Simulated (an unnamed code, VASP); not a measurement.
**GaSbP2: VASP beside the unnamed code**

One calculation is typed for both programs; each brings its own data sets and cutoff. How far apart do they land? The cell is invented: As first built, before any earlier steps moved the atoms: it takes the InGaP2 structure with some of its atoms replaced by other elements, volume scaled by an estimate. It may not be a known or stable phase. The cell comes out of the VASP series on this material, whose earlier steps may have relaxed, scaled or displaced it; both programs get it as it stands.

Program: the unnamed code. Level of theory: plane waves, with VASP 6.6.1 beside it; single point at LDA and electric field gradients at LDA. Results are calculated unless marked as measured.

### Step 1. The structure

Symmetry: R3m, No. 160, trigonal system. The conventional cell has a = 3.786 Å, b = 3.786 Å, c = 23.461 Å, α = 90.00°, β = 90.00°, γ = 120.00°. Sb has 3 P at 2.60 Å nearest. Ga has 4 P at 2.29 to 2.43 Å nearest. P has 1 Ga at 2.43 Å and 3 Sb at 2.60 Å nearest. P has 3 Ga at 2.29 Å nearest. As first built, before any earlier steps moved the atoms: sites of the InGaP2 structure (space group 160) filled with other elements, volume scaled by an estimate. Farther neighbours are not listed.

### Step 2. The unnamed code: single point, LDA

The unnamed code runs on its default PAW (the set named soft_2) files.

With cell and atoms fixed, the geometry can't cause a difference; cores, projectors, grids and the points listed under the comparison can.

Input file input.yaml:

```yaml
crystal:
  lattice:
    - [1.8931417485, 1.093006081, 7.8202633903]
    - [-1.8931417485, 1.093006081, 7.8202633903]
    - [0.0, -2.1860121621, 7.8202633903]
  atoms:
    - { symbol: Sb, position: [0.5005274243, 0.5005274243, 0.5005274243] }
    - { symbol: Ga, position: [0.997102032, 0.997102032, 0.997102032] }
    - { symbol: P, position: [0.8934903115, 0.8934903115, 0.8934903115] }
    - { symbol: P, position: [0.3588812323, 0.3588812323, 0.3588812323] }
hamiltonian:
  xc: lda
  pseudopotentials: { kind: paw }
kpoints:
  mp_grid: { grid: [7, 7, 7] }
scf:
  occupations: { method: fermi_dirac, width: 0.05 }
  n_extra_bands: 5
output:
  forces: true
  stress: true
  eigenvalues: true
```

The run is started by

```
> dft run input.yaml --threads 2 --pin off --max-ram 4608MiB --backend cpu --events-out ev --progress --plain --runs-dir out
```

Numbers of over 12 decimals in the logs are rounded to 6 here.

The log of the run:

```text
basis.fft_grid_basis auto: the FFT boxes are laid along the combinations [[1, 0, -1], [0, 1, -1], [0, 0, 1]] of the cell's own vectors, 3.786, 3.786 and 8.120 Å long. The dense box has 27×27×60 points. Along the cell's own vectors, as sized, it would have 60×60×60, 4.94 times as many. Of the 6 symmetry operations that the crystal satisfies within crystal.symmetry.tolerance (time reversal apart; of a slab, those that  [...]
scf.n_extra_bands = 5 over 19 filled bands (N_el = 38.0): the run solves 24 bands
Engine: dft, aarch64-unknown-linux-gnu
Pseudopotentials: kind: paw
Pseudopotential: Sb, paw, valence charge 15, recommended cutoff 420 eV (normal), Sb.paw
Pseudopotential: Ga, paw, valence charge 13, recommended cutoff 420 eV (normal), Ga.paw
Pseudopotential: P, paw, valence charge 5, recommended cutoff 420 eV (normal), P.paw
Functional definition: SPW92
  exchange = slater_x
  correlation = pw_c
Crystal: 4 atoms, lattice volume = 97.091 Å³
Basis set: ecut = 420 eV, 1929 PW (Γ), FFT grids on a1−a3, a2−a3, a3
Bands: 24, of which v1, the nominal top of the filled ones, is band 19 counted from 1 (18 counted from 0)
Symmetry: 6 space group operations
Space group: R3m (ITA 160), of the structure as read, at distance tolerance 4.6e-5 Å
k-points: 44 of 343 (time reversal used)
Non-local potential: Sb, projectors of the file, l = 0: 2, l = 1: 2, l = 2: 2, l = 3: 2
Non-local potential: Ga, projectors of the file, l = 0: 2, l = 1: 2, l = 2: 3, l = 3: 1
Non-local potential: P, projectors of the file, l = 0: 2, l = 1: 2, l = 2: 2
PAW form: soft (Blöchl's): semilocal exchange-correlation on the pseudo side does not see the compensation charge
PAW frozen core: Sb, regenerated for the run's functional, and the local potential with it (the file was generated under x = pbe(κ = 0.804, μ = 0.219515), c = pbe(β = 0.066725))
PAW frozen core: Ga, regenerated for the run's functional, and the local potential with it (the file was generated under x = pbe(κ = 0.804, μ = 0.219515), c = pbe(β = 0.066725))
PAW frozen core: P, regenerated for the run's functional, and the local potential with it (the file was generated under x = pbe(κ = 0.804, μ = 0.219515), c = pbe(β = 0.066725))
PAW one-centre angular grid: Sb, 590 points (default); XC on 64 Gauss nodes
PAW one-centre angular grid: Ga, 590 points (default); XC on 64 Gauss nodes
PAW one-centre angular grid: P, 110 points (default); XC on 64 Gauss nodes
Initial density: superposition of atomic densities (neutral atoms: chi_scale 0, normalization atom), corrected by the library's trained network
Initial wavefunctions: pseudopotential atomic-orbital guess
Functional: x = slater, c = lda
SCF iter   1: F=—  HF=-11494.475300 eV  |F-HF|=—  |Δ(HF+E_count)|=         —  Δρ=6.64e-3  dr2=6.77e-2  ethr=1.77e-3  ⟨swp⟩=7.3  Hψ=5659  notcnv=0
preconditioner: auto → LDOS  [metal: Δε(μ)=0.049 eV  Ē_g=11.628 eV  σ=0.050 eV  W_gap=0.24  n_scr=22 (ndim 8)  ℏωp=19.9 eV  f_vac=0.029  D(μ)=0.91/eV (n_scr^D=2)  β→1.0]
SCF iter   2: F=—  HF=-11494.456087 eV  |F-HF|=—  |Δ(HF+E_count)|=   1.92e-2  Δρ=2.63e-3  dr2=1.19e-2  ethr=1.78e-4  ⟨swp⟩=4.0  Hψ=2676  notcnv=0  defer=1
SCF iter   3: F=—  HF=-11494.452349 eV  |F-HF|=—  |Δ(HF+E_count)|=   3.74e-3  Δρ=3.98e-4  dr2=2.34e-4  ethr=3.12e-5  ⟨swp⟩=2.0  Hψ=1613  notcnv=0  defer=1
SCF iter   4: F=—  HF=-11494.452318 eV  |F-HF|=—  |Δ(HF+E_count)|=   3.16e-5  Δρ=2.05e-4  dr2=6.91e-5  ethr=6.15e-7  ⟨swp⟩=2.2  Hψ=1704  notcnv=0  defer=1
SCF iter   5: F=—  HF=-11494.452288 eV  |F-HF|=—  |Δ(HF+E_count)|=   2.97e-5  Δρ=3.82e-5  dr2=1.28e-6  ethr=1.82e-7  ⟨swp⟩=2.0  Hψ=1674  notcnv=0  defer=1
SCF iter   6: F=—  HF=-11494.452288 eV  |F-HF|=—  |Δ(HF+E_count)|=   2.77e-7  Δρ=1.45e-5  dr2=2.27e-7  ethr=2.63e-10  ⟨swp⟩=8.7  Hψ=5571  notcnv=0
SCF iter   7: F=-11494.452288 eV  HF=-11494.452288 eV  |F-HF|=8.11e-10  |Δ(HF+E_count)|=   1.05e-8  Δρ=3.35e-6  dr2=1.73e-8  ethr=2.63e-10  ⟨swp⟩=5.0  Hψ=3747  notcnv=0
SCF 1 converged in 7 iterations: F = -11494.452288 eV  dr2 = 1.73e-8
  greatest PAW one-centre occupation: 0.998 electrons in one spin orbital (limit 2), on the Sb atom at site 0 (counted from 0), in its partial waves of l = 2
SCF converged after 7 iterations
Free energy (F): -11494.452288 eV
Harris-Foulkes:  -11494.452288 eV  (|F-HF|=8.11e-10)
Internal energy: -11494.444403 eV  (E = F + TS)
E sigma→0 (E₀):  -11494.448346 eV
Entropy (-TS):   -0.007885 eV (-1.971 meV/atom)
Fermi energy:    7.084999 eV
--- Per-component energies (eV) ---
  E_band       = -275.514706
  E_kinetic    = 464.605876
  E_local      = -4233.436940  (includes V_loc(G=0)·N_el)
  E_nonlocal   = 863.571706
  E_hartree    = 1915.437314
  E_xc         = -328.538103
  E_vxc        = -276.981301  (∫ρ·V_xc dr)
  E_paw        = -7418.668400  (= ΣΔE_a)
  E_vpaw       = -924.148463  (= ΣTr[D̂ρ^β])
  E_aug_tail   = -0.000131  (compensation charges beyond the density's cutoff)
  E_ewald      = -2759.937732
  E_core_change = 2.522006  (= ΣΔE_core)
  E_smearing   = -0.007885  (= −TS)
  E_closure    = 0.000000  (closes the sum)
  Σ components = -11494.452288   (vs F -11494.452288, Δ=0.00e0)
--- Forces (eV/Å), atoms counted from 1 ---
  atom   1  Sb     0.00000000    -0.00000000     0.09161773
  atom   2  Ga     0.00000000     0.00000000    -0.00959374
  atom   3  P     -0.00000000     0.00000000    -0.07916366
  atom   4  P      0.00000000     0.00000000    -0.00281236
  max |Σ_I F_I| component: 4.80e-5 eV/Å
--- Stress (GPa, compression-positive) ---
       -0.116943       0.000000       0.000000
        0.000000      -0.116943       0.000000
        0.000000       0.000000      -0.147116
  P = ⅓ Tr σ = -0.1270 GPa (-1.270 kbar)
--- Band table (eV; the first three rows and the last of 44) ---
  k-point 0: bands = [... 15 lower, 5.3579, 5.3579, 6.6264, 6.6264, 8.0695, 9.0392, 9.0392, 9.3186, ... 1 higher]
  k-point 1: bands = [... 15 lower, 4.9544, 5.2729, 5.7289, 6.1952, 8.1088, 9.4704, 9.4777, 10.2002, ... 1 higher]
  k-point 2: bands = [... 15 lower, 4.2857, 4.4551, 5.4861, 6.1787, 7.4113, 9.3518, 9.9026, 9.9481, ... 1 higher]
  k-point 43: bands = [... 15 lower, 4.9591, 5.0170, 6.1795, 7.3960, 8.2887, 9.4203, 9.5255, 10.0724, ... 1 higher]
```

Elapsed: 6.5 s, on 2 threads of Arm Neoverse V1, shared host; peak memory 0.38 GiB.

Reading the cycles: dr2 is the Hartree energy of the density residual (eV), the measure of convergence; HF is the Harris–Foulkes estimate of the energy, which meets the free energy F at convergence.

The run ends at a pressure of -0.13 GPa, with forces up to 0.092 eV/Å.

### Step 3. VASP: single point, LDA

The same cell, functional (in two slightly different forms), mesh and smearing now go to VASP, with its own data sets and cutoff.

Lines of VASP's logs that name or quote its potential files are left out.

Input file INCAR:

```
SYSTEM = GaSbP2
PREC = Accurate
ENCUT = 400
EDIFF = 1E-06
NELM = 100
ISMEAR = -1
SIGMA = 0.05
LREAL = .FALSE.
ALGO = Normal
GGA = CA
NBANDS = 20
LORBIT = 11
LWAVE = .FALSE.
LCHARG = .TRUE.
ISIF = 2
LELF = .TRUE.
LVHAR = .TRUE.
```

Input file POSCAR:

```
GaSbP2
1.0
    1.8931417485      1.0930060810      7.8202633903
   -1.8931417485      1.0930060810      7.8202633903
    0.0000000000     -2.1860121621      7.8202633903
Sb Ga P
1 1 2
Direct
    0.5005274243      0.5005274243      0.5005274243
    0.9971020320      0.9971020320      0.9971020320
    0.8934903115      0.8934903115      0.8934903115
    0.3588812323      0.3588812323      0.3588812323
```

Input file KPOINTS:

```
Automatic mesh
0
Gamma
7 7 7
0 0 0
```

Potentials, in the order of the species: Sb, Ga_d and P (LDA family, release 64).

The run is started by

```
> mpirun -np 2 vasp_std
```

The log of the run:

```text
[banner, memory and clock lines left out]
running    2 mpi-ranks, on    1 nodes
 distrk:  each k-point on    2 cores,    1 groups
 distr:  one band on    1 cores,    2 groups

 POSCAR found type information on POSCAR SbGaP
 POSCAR found :  3 types and       4 ions
 LDA part: xc-table for (Slater(with rela. corr.)+CA(PZ))
 , standard interpolation
 POSCAR, INCAR and KPOINTS ok, starting setup
 FFT: planning ... GRIDC
 FFT: planning ... GRID_SOFT
 FFT: planning ... GRID
 WAVECAR not read
 entering main loop
       N       E                     dE             d eps       ncg     rms          rms(c)
DAV:   1     0.152213623385E+03    0.15221E+03   -0.10898E+04  1784   0.131E+03
DAV:   2    -0.440175692883E+01   -0.15662E+03   -0.15039E+03  1976   0.309E+02
DAV:   3    -0.205957088182E+02   -0.16194E+02   -0.15845E+02  2104   0.899E+01
DAV:   4    -0.211661155205E+02   -0.57041E+00   -0.56680E+00  2240   0.177E+01
DAV:   5    -0.211808985814E+02   -0.14783E-01   -0.14776E-01  2252   0.254E+00    0.661E+00
DAV:   6    -0.202589476647E+02    0.92195E+00   -0.22285E+00  2664   0.104E+01    0.427E+00
DAV:   7    -0.201980940278E+02    0.60854E-01   -0.71294E-01  2180   0.428E+00    0.187E+00
DAV:   8    -0.201836467151E+02    0.14447E-01   -0.95129E-02  2020   0.187E+00    0.783E-01
DAV:   9    -0.201813560941E+02    0.22906E-02   -0.13778E-02  2144   0.765E-01    0.160E-01
DAV:  10    -0.201814249214E+02   -0.68827E-04   -0.11601E-03  2020   0.226E-01    0.105E-01
DAV:  11    -0.201813991392E+02    0.25782E-04   -0.26307E-04  2392   0.970E-02    0.236E-02
DAV:  12    -0.201813941608E+02    0.49784E-05   -0.56820E-05  2072   0.520E-02    0.251E-02
DAV:  13    -0.201813941587E+02    0.20650E-08   -0.67880E-06  2052   0.150E-02
   1 F= -.20181394E+02 E0= -.20177394E+02  d E =-.800016E-02
```

Hardware: 2 MPI ranks of AMD EPYC 9R45 (Zen 5), shared host.

OUTCAR, selected parts (step 3):

```text
ion  position               nearest neighbor table
   1  0.501  0.501  0.501-   3 2.60   3 2.60   3 2.60   4 3.32
   2  0.997  0.997  0.997-   4 2.29   4 2.29   4 2.29   3 2.43
   3  0.893  0.893  0.893-   2 2.43   1 2.60   1 2.60   1 2.60
   4  0.359  0.359  0.359-   2 2.29   2 2.29   2 2.29   1 3.32

  LATTYP: Found a trigonal (rhomboedric) cell.
 ALAT       =     8.1200472577
 COS(alpha) =     0.8912875576

 Subroutine GETGRP returns: Found  6 space group operations
 (whereof  6 operations were pure point group operations)

The static configuration has the point symmetry C_3v.

 Found     44 irreducible k-points:

   k-points           NKPTS =     44   k-points in BZ     NKDIM =     44   number of bands    NBANDS=     20

   dimension x,y,z NGX =    54 NGY =   54 NGZ =   54
   dimension x,y,z NGXF=   108 NGYF=  108 NGZF=  108

   ENCUT  =  400.0 eV  29.40 Ry    5.42 a.u.  13.24 13.24 13.24*2*pi/ulx,y,z

   NELECT =      28.0000    total number of electrons

 k-points in reciprocal lattice and weights: Automatic mesh
   0.00000000  0.00000000  0.00000000       0.003
   0.14285714 -0.00000000 -0.00000000       0.017
   0.28571429 -0.00000000  0.00000000       0.017
   0.42857143 -0.00000000  0.00000000       0.017
   0.14285714  0.14285714 -0.00000000       0.017
   0.28571429  0.14285714  0.00000000       0.035
   0.42857143  0.14285714 -0.00000000       0.035
  -0.42857143  0.14285714  0.00000000       0.035
  -0.28571429  0.14285714 -0.00000000       0.035
[...]
0.42857143  0.42857143  0.42857143       0.006
  -0.42857143  0.42857143  0.42857143       0.017

 average (electrostatic) potential at core
       1 -89.1332       2 -66.1055       3 -85.2983       4 -83.9084

 E-fermi :   5.1144

 k-point     1 :       0.0000    0.0000    0.0000
  band No.  band energies     occupation
    ...
     10       3.2842      2.00000
     11       3.3638      2.00000
     12       3.3638      2.00000
     13       4.6566      1.99979
     14       4.6566      1.99979
     15       6.0728      0.00000
     16       7.0613      0.00000
     17       7.0613      0.00000
     18       7.3728      0.00000
     19       9.5709      0.00000
    ...

 k-point     2 :       0.1429   -0.0000   -0.0000
  band No.  band energies     occupation
    ...
     10       2.2152      2.00000
     11       2.9598      2.00000
     12       3.3036      2.00000
     13       3.7549      2.00000
     14       4.2257      2.00000
     15       6.1253      0.00000
     16       7.4861      0.00000
     17       7.5029      0.00000
     18       8.2421      0.00000
     19       9.5602      0.00000
    ...

 k-point     3 :       0.2857   -0.0000    0.0000
  band No.  band energies     occupation
    ...
     10       0.6348      2.00000
     11       2.2905      2.00000
     12       2.4920      2.00000
     13       3.5172      2.00000
     14       4.2074      2.00000
     15       5.4293      0.00368
     16       7.3763      0.00000
     17       7.9286      0.00000
     18       7.9781      0.00000
     19       9.5657      0.00000
    ...

  Total       -0.0174086     -0.0174086     -0.0143948     -0.0000000      0.0000000      0.0000000
  in kB       -0.2872739     -0.2872739     -0.2375401     -0.0000000      0.0000000      0.0000000
  external PRESSURE =      -0.2706960 kB  Pullay stress =       0.0000000 kB

  energy-cutoff  :      400.00
  volume of cell :       97.09
      direct lattice vectors                 reciprocal lattice vectors
     1.893141748  1.093006081  7.820263390     0.264111232  0.152484666  0.042624310
    -1.893141748  1.093006081  7.820263390    -0.264111232  0.152484666  0.042624310
     0.000000000 -2.186012162  7.820263390     0.000000000 -0.304969331  0.042624310

 POSITION                                       TOTAL-FORCE (eV/Angst)
 -----------------------------------------------------------------------------------
      0.00000     -0.00000     11.74277         0.000000     -0.000000      0.004930
      0.00000     -0.00000     23.39280         0.000000      0.000000     -0.004244
      0.00000     -0.00000     20.96199         0.000000      0.000000     -0.002994
      0.00000     -0.00000      8.41964         0.000000     -0.000000      0.002308
 -----------------------------------------------------------------------------------
    total drift:                               -0.000000      0.000011      0.000202

  FREE ENERGIE OF THE ION-ELECTRON SYSTEM (eV)
  ---------------------------------------------------
  free  energy   TOTEN  =       -20.1813941587 eV

  energy  without entropy=      -20.1733940021  energy(sigma->0) =      -20.17739408

 total charge
# of ion       s       p       d       tot
------------------------------------------
    1        1.247   1.115   0.051   2.412
    2        0.892   0.892  10.025  11.809
    3        1.090   1.372   0.000   2.462
    4        1.048   1.490   0.000   2.538
--------------------------------------------------
tot          4.276   4.869  10.076  19.221

[... 3 further parts left out ...]
```

The run ends at a pressure of -0.03 GPa, with forces up to 0.0049 eV/Å.

### Step 4. Differences

Known differences besides the PAW data sets themselves: the two LDA forms differ slightly; the data sets hold 38 valence electrons in the unnamed code (default PAW (the set named soft_2) files) and 28 in VASP; the cutoff is 420 eV in the unnamed code and 400 eV in VASP; the unnamed code makes its cores anew for this functional, VASP keeps those of its LDA data sets. Total energies have different zeros and are not compared.

The two programs side by side:

| quantity | unnamed code | VASP | difference |
| --- | --- | --- | --- |
| pressure (GPa) | -0.13 | -0.03 | -0.10 |

At this near-relaxed geometry the largest component of a force difference is 87 meV/Å. The unnamed code's pressure holds a Pulay correction of 0.04 GPa; VASP's holds none.

### Step 5. What moves the difference

The difference is large enough to ask for its cause, so further runs change the set-up of one program at a time, as the table lists.

| run | r.m.s. force difference (meV/Å) |
| --- | --- |
| as above | 33 |
| cores kept as stored, as VASP does, whose cores stay as stored | 30 |

The further unnamed-code run took 53 s on 2 threads of Arm Neoverse V1, overloaded host.

### Step 6. The unnamed code: electric field gradients, LDA

Field gradients test the density near the nuclei, where the PAW reconstruction matters most.

The cell comes out of the VASP series on this material, whose earlier steps may have relaxed, scaled or displaced it; both programs get it as it stands.

input.yaml, as its differences from that of step 2:

```diff
@@ -22 +22,2 @@
   eigenvalues: true
+  efg: {}
```

The run is started by

```
> dft run input.yaml --threads 2 --pin off --max-ram 4608MiB --backend cpu --events-out ev --progress --plain --runs-dir out
```

The log of the run:

```text
[...]
Sb: output.efg is read without spin–orbit coupling, which moves field gradients at and beside such atoms by some per cent and up to a factor of two; PAW files take it under magnetization.noncollinear and magnetization.spin_orbit
[...]
Crystal: 4 atoms, lattice volume = 97.091 Å³
Basis set: ecut = 420 eV, 1929 PW (Γ), FFT grids on a1−a3, a2−a3, a3
[...]
k-point 0: bands = [... 15 lower, 5.3579, 5.3579, 6.6264, 6.6264, 8.0695, 9.0392, 9.0392, 9.3186, ... 1 higher]
  k-point 1: bands = [... 15 lower, 4.9544, 5.2729, 5.7289, 6.1952, 8.1088, 9.4704, 9.4777, 10.2002, ... 1 higher]
  k-point 2: bands = [... 15 lower, 4.2857, 4.4551, 5.4861, 6.1787, 7.4113, 9.3518, 9.9026, 9.9481, ... 1 higher]
  k-point 43: bands = [... 15 lower, 4.9591, 5.0170, 6.1795, 7.3960, 8.2887, 9.4203, 9.5255, 10.0724, ... 1 higher]
[key lines of the parts left out:]
SCF converged after 7 iterations
Free energy (F): -11494.452288 eV
Fermi energy:    7.084999 eV
P = ⅓ Tr σ = -0.1270 GPa (-1.270 kbar)
```

Elapsed: 7.2 s, on 2 threads; peak memory 0.41 GiB.

The run ends at a pressure of -0.13 GPa, with forces up to 0.092 eV/Å.

(Continued in part 2 of 2.)

[Lines on the potential files, build, host, timing and source positions are cut from VASP's logs without a mark.]

[Logs are printed without paths, hosts, clocks, repeated set-up lines and the standing remarks that a program may print on its own settings, such as how far it seeks lower states.]

[Hosts, paths, dates, database ids (printed as entryN), source tags and the programs' standing remarks are cut or masked in the printed files.]
